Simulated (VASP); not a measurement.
# GaSb: structure and properties in VASP, part 4 of 4

Wanted: the relaxed cell of GaSb and its properties. The start is a computed cell from the Materials Project.

VASP 6.6.1; LDA; plane waves and PAW (Ga_d, Sb).

Still holding for the runs below: Spin-orbit coupling is off here; with elements this heavy it splits and shifts levels by tenths of an eV or more.

So far, gap on the k-mesh (eV): step 2 (relaxing cell and atoms (LDA)) 0.111; step 3 (second relaxation) 0.110; step 6 (density of states (LDA)) 0.111; step 7 (zone-centre phonons (LDA)) 0.112. The relaxed cell has a = 6.051 Å (conventional setting).

## Step 8: Independent-particle dielectric function (LDA)

LOPTICS sums transitions from filled to empty bands. NBANDS is raised for it.

File INCAR:

```
SYSTEM = GaSb
PREC = Accurate
ENCUT = 400
EDIFF = 1E-06
NELM = 100
ISMEAR = 0
SIGMA = 0.05
LREAL = .FALSE.
ALGO = Normal
GGA = CA
NBANDS = 25
LORBIT = 11
LWAVE = .FALSE.
LCHARG = .FALSE.
KPAR = 2
LOPTICS = .TRUE.
NEDOS = 1500
CSHIFT = 0.1
```

File POSCAR:

```
GaSb
1.0
    0.0000000000      3.0255603118      3.0255603118
    3.0255603118      0.0000000000      3.0255603118
    3.0255603118      3.0255603118      0.0000000000
Ga Sb
1 1
Direct
    0.0000000000      0.0000000000      0.0000000000
    0.7500000000      0.7500000000      0.7500000000
```

File KPOINTS:

```
Automatic mesh
0
Gamma
11 11 11
0 0 0
```

Potentials, in the order of the species: Ga_d and Sb (LDA family, release 64).

Launch:

```sh
> mpirun -np 2 vasp_std
```

Output:

```text
[... set-up lines as in an earlier step ...]
 entering main loop
       N       E                     dE             d eps       ncg     rms          rms(c)
DAV:   1     0.977354575210E+02    0.97735E+02   -0.65806E+03  3100   0.771E+02
DAV:   2     0.230691933224E+01   -0.95429E+02   -0.88777E+02  2896   0.235E+02
DAV:   3    -0.855973431657E+01   -0.10867E+02   -0.10774E+02  3463   0.548E+01
DAV:   4    -0.879725566313E+01   -0.23752E+00   -0.23739E+00  3278   0.876E+00
DAV:   5    -0.880106230319E+01   -0.38066E-02   -0.38063E-02  3783   0.109E+00    0.344E+00
DAV:   6    -0.870971399597E+01    0.91348E-01   -0.46899E-02  4023   0.267E+00    0.197E+00
DAV:   7    -0.867279411371E+01    0.36920E-01   -0.34226E-02  3461   0.110E+00    0.311E-01
DAV:   8    -0.867255518226E+01    0.23893E-03   -0.44364E-03  3252   0.490E-01    0.126E-01
DAV:   9    -0.867263705056E+01   -0.81868E-04   -0.33898E-04  3391   0.112E-01    0.494E-02
DAV:  10    -0.867262398719E+01    0.13063E-04   -0.21455E-05  3418   0.349E-02    0.138E-02
DAV:  11    -0.867262553057E+01   -0.15434E-05   -0.30101E-06  3310   0.106E-02    0.847E-03
DAV:  12    -0.867262544623E+01    0.84333E-07   -0.22822E-07  2285   0.252E-03
   1 F= -.86726254E+01 E0= -.86726151E+01  d E =-.205979E-04
 optical routines
 imaginary and real dielectric function
 recalculating local potential from charge density
 direction            1
 direction            2
 direction            3
```

Elapsed: 11 s, on 2 MPI ranks of Intel Xeon 6975P-C (Granite Rapids), shared host; peak memory 0.42 GiB.

From OUTCAR (step 8):

```text
   k-points           NKPTS =     56   k-points in BZ     NKDIM =     56   number of bands    NBANDS=     25

   NELECT =      18.0000    total number of electrons

 E-fermi :   5.0893

 k-point     1 :       0.0000    0.0000    0.0000
  band No.  band energies     occupation
    ...
      5     -10.1322      2.00000
      6      -6.7264      2.00000
      7       5.0239      1.93556
      8       5.0239      1.93556
      9       5.0239      1.93556
     10       5.1353      0.19331
     11       7.7642      0.00000
     12       7.7642      0.00000
     13       7.7642      0.00000
     14      10.6644      0.00000
    ...

  Total       -0.0123536     -0.0123536     -0.0123536      0.0000000      0.0000000     -0.0000000
  in kB       -0.3573187     -0.3573187     -0.3573187      0.0000000      0.0000000     -0.0000000
  external PRESSURE =      -0.3573187 kB  Pullay stress =       0.0000000 kB

  FREE ENERGIE OF THE ION-ELECTRON SYSTEM (eV)
  ---------------------------------------------------
  free  energy   TOTEN  =        -8.6726254462 eV

  energy  without entropy=       -8.6726048483  energy(sigma->0) =       -8.67261515

 plasma frequency squared (from intraband transitions) (eV^2)
  --------------------------------------------------------------------------------------
       0.000       0.000       0.000
       0.000       0.000       0.000
       0.000      -0.000       0.000

[... 12 parts as in an earlier step ...]

[... 5 further parts left out ...]
```

With so small a gap the low-energy part of the spectrum hangs on the few k-points near the gap and is not converged. These are independent-particle spectra without excitons or local fields, and fine structure depends on the mesh and on CSHIFT.

This step gave:

| Property | Result |
| --- | --- |
| bands | 25 |
| Fermi energy | 5.089 eV |
| pressure | -0.03573 GPa |
| gap on the k-mesh | 0.1114 eV |
| least direct gap on the k-mesh | 0.1114 eV |

The imaginary dielectric function, xx has structure finer than the step of the table below, so its rows give means over 0.5 eV, whole bins alone (the curve runs from 0 to 25.0 eV). Peaks (eV: height): 0.11: 165, 3.49: 32.0.

Table of imaginary dielectric function, xx by photon energy; means over each step:

```
photon energy (eV)  imaginary dielectric function, xx
               0.5                               16.9
               1.0                               7.50
               1.5                               19.8
               2.0                               13.1
               2.5                               15.0
               3.0                               17.8
               3.5                               26.5
               4.0                               15.4
               4.5                               14.7
               5.0                               8.53
               5.5                               5.77
               6.0                               5.01
               6.5                               3.13
               7.0                               2.40
               7.5                               2.20
               8.0                               2.11
               8.5                               1.48
               9.0                               1.14
               9.5                               1.08
              10.0                              0.761
              10.5                              0.678
              11.0                              0.572
              11.5                              0.522
              12.0                              0.465
              12.5                              0.350
              13.0                              0.283
              13.5                              0.269
              14.0                              0.253
              14.5                              0.218
              15.0                              0.159
              15.5                              0.134
              16.0                              0.140
              16.5                              0.150
              17.0                              0.145
              17.5                              0.121
              18.0                              0.144
              18.5                              0.160
              19.0                              0.158
              19.5                              0.131
              20.0                              0.152
              20.5                              0.116
              21.0                             0.0977
              21.5                              0.108
              22.0                             0.0727
              22.5                             0.0718
              23.0                             0.0646
              23.5                             0.0778
              24.0                             0.0566
              24.5                             0.0722
```

Table of real dielectric function, xx by photon energy:

```
photon energy (eV)  real dielectric function, xx
                 0                           233
                 1                          23.3
                 2                          10.5
                 3                          14.7
                 4                         -1.20
                 5                         -9.60
                 6                         -4.83
                 7                         -3.33
                 8                         -2.13
                 9                         -1.95
                10                         -1.55
                11                        -0.949
                12                        -0.667
                13                        -0.451
                14                        -0.230
                15                       -0.0552
                16                         0.122
                17                         0.213
                18                         0.346
                19                         0.346
                20                         0.410
                21                         0.456
                22                         0.495
                23                         0.573
                24                         0.596
```

The mean of ε2 over directions passes 5 % of its top at 0.06 eV, against a least direct gap of 0.11 eV on this mesh; what lies under the gap is the tail of the broadening by CSHIFT.

## Step 9: Total energy, forces and stress (LDA), changed input

A single point gives energy, forces and stress at these settings. Some settings are moved from the usual, to see what they do.

File INCAR:

```
SYSTEM = GaSb
PREC = Accurate
ENCUT = 700
EDIFF = 1E-06
NELM = 100
ISMEAR = 0
SIGMA = 0.05
LREAL = .FALSE.
ALGO = Normal
GGA = CA
NBANDS = 15
LORBIT = 11
LWAVE = .FALSE.
LCHARG = .FALSE.
KPAR = 2
ISIF = 2
```

POSCAR is that of step 8.

File KPOINTS:

```
Automatic mesh
0
Gamma
3 3 3
0 0 0
```

Launch:

```sh
> mpirun -np 2 vasp_std
```

Output:

```text
[... set-up lines as in an earlier step ...]
 entering main loop
       N       E                     dE             d eps       ncg     rms          rms(c)
DAV:   1     0.986615360952E+02    0.98662E+02   -0.10704E+04   120   0.195E+03
DAV:   2    -0.227573064064E+00   -0.98889E+02   -0.95820E+02   148   0.379E+02
DAV:   3    -0.805995038017E+01   -0.78324E+01   -0.78126E+01   127   0.800E+01
DAV:   4    -0.820943997164E+01   -0.14949E+00   -0.14946E+00   155   0.121E+01
DAV:   5    -0.821246086009E+01   -0.30209E-02   -0.30209E-02   149   0.156E+00    0.360E+00
DAV:   6    -0.808042071531E+01    0.13204E+00   -0.11105E-01   180   0.512E+00    0.213E+00
DAV:   7    -0.802948490686E+01    0.50936E-01   -0.80156E-02   120   0.198E+00    0.386E-01
DAV:   8    -0.802912221100E+01    0.36270E-03   -0.75698E-03   142   0.104E+00    0.139E-01
DAV:   9    -0.802932536491E+01   -0.20315E-03   -0.62832E-04   156   0.318E-01    0.475E-02
DAV:  10    -0.802931007526E+01    0.15290E-04   -0.44637E-05   156   0.882E-02    0.122E-02
DAV:  11    -0.802931742854E+01   -0.73533E-05   -0.73058E-06   134   0.218E-02    0.973E-03
DAV:  12    -0.802931735359E+01    0.74958E-07   -0.24565E-07    81   0.408E-03
   1 F= -.80293174E+01 E0= -.80284841E+01  d E =-.166641E-02
```

Wall time 3.4 s (2 MPI ranks); peak memory 0.34 GiB; 5.7 s of CPU time.

OUTCAR, selected parts (step 9):

```text
   k-points           NKPTS =      4   k-points in BZ     NKDIM =      4   number of bands    NBANDS=     15

   ENCUT  =  700.0 eV  51.45 Ry    7.17 a.u.   9.23  9.23  9.23*2*pi/ulx,y,z

   NELECT =      18.0000    total number of electrons

 E-fermi :   5.1818

 k-point     1 :       0.0000    0.0000    0.0000
  band No.  band energies     occupation
    ...
      5     -10.1283      2.00000
      6      -6.6345      2.00000
      7       5.1275      1.87550
      8       5.1275      1.87550
      9       5.1275      1.87550
     10       5.2133      0.37350
     11       7.8033      0.00000
     12       7.8033      0.00000
     13       7.8033      0.00000
     14      10.7026      0.00000
    ...

  Total        0.4752864      0.4752864      0.4752864      0.0000000     -0.0000000      0.0000000
  in kB       13.7473357     13.7473357     13.7473357      0.0000000     -0.0000000      0.0000000
  external PRESSURE =      13.7473357 kB  Pullay stress =       0.0000000 kB

 POSITION                                       TOTAL-FORCE (eV/Angst)
 -----------------------------------------------------------------------------------
      0.00000      0.00000      0.00000         0.000000      0.000000      0.000000
      4.53834      4.53834      4.53834        -0.000000     -0.000000     -0.000000
 -----------------------------------------------------------------------------------
    total drift:                                0.000000      0.000000      0.000000

  FREE ENERGIE OF THE ION-ELECTRON SYSTEM (eV)
  ---------------------------------------------------
  free  energy   TOTEN  =        -8.0293173536 eV

  energy  without entropy=       -8.0276509450  energy(sigma->0) =       -8.02848415

[... 3 parts as in an earlier step ...]

[... 10 further parts left out ...]
```

The run converged; its settings lie outside those of the reference runs, so its numbers are set aside.

Against the sound run on this cell (independent-particle dielectric function (LDA)) the energy at zero smearing moves by +322.1 meV an atom and the pressure by +1.41 GPa.

Settings moved from the usual: ENCUT = 700 and k-mesh = 3×3×3.

The mesh holds 4 irreducible points against 56.

## Step 10: What came out

```json
{"relaxed volume": "27.70 Å³/atom", "relaxed conventional cell a, b, c": "6.051, 6.051, 6.051 Å", "space group after relaxing, within 0.02 Å": "F-43m (No. 216)", "band gap": "0.110 eV, direct", "gap among the points of the DOS mesh alone, an upper bound": "0.111 eV", "highest zone-centre mode": "225 cm⁻¹", "strongest peak of ε2, mean over directions": "0.114 eV"}
```

With LDA, GaSb relaxes to 27.70 Å³/atom in space group F-43m (held by the symmetry of the run) and has a direct gap of 0.110 eV. Bands along the symmetry lines (LDA): On this path the gap is direct, 0.11 eV, with the valence top at Γ and the conduction bottom at Γ. Zone-centre phonons (LDA): The highest mode in this list at Γ, 225.4 cm⁻¹, has its largest share on Ga (64 % of the kinetic energy). Spin-orbit coupling is left out, and with elements this heavy it would split and shift bands near the edges, and it can change the kind of a small gap. Modes at Γ alone can't show that the crystal is stable at other wave vectors, and the LO-TO splitting is not included. No search among competing phases was made, and a listed structure need not be the one stable at ambient conditions. All values are for a static lattice at zero temperature.

[Lines on the potential files, build, host, timing and source positions are cut from VASP's logs without a mark.]

[Logs are printed without paths, hosts, clocks, repeated set-up lines and the standing remarks that a program may print on its own settings, such as how far it seeks lower states.]

[Hosts, paths, dates, database ids (printed as entryN), source tags and the programs' standing remarks are cut or masked in the printed files.]

[A measured line is paired with the nearest computed mode of its activity, which favours agreement.]

[In band tables of VASP the shares of atoms and orbitals are scaled to a sum of 1 inside the atoms' spheres.]
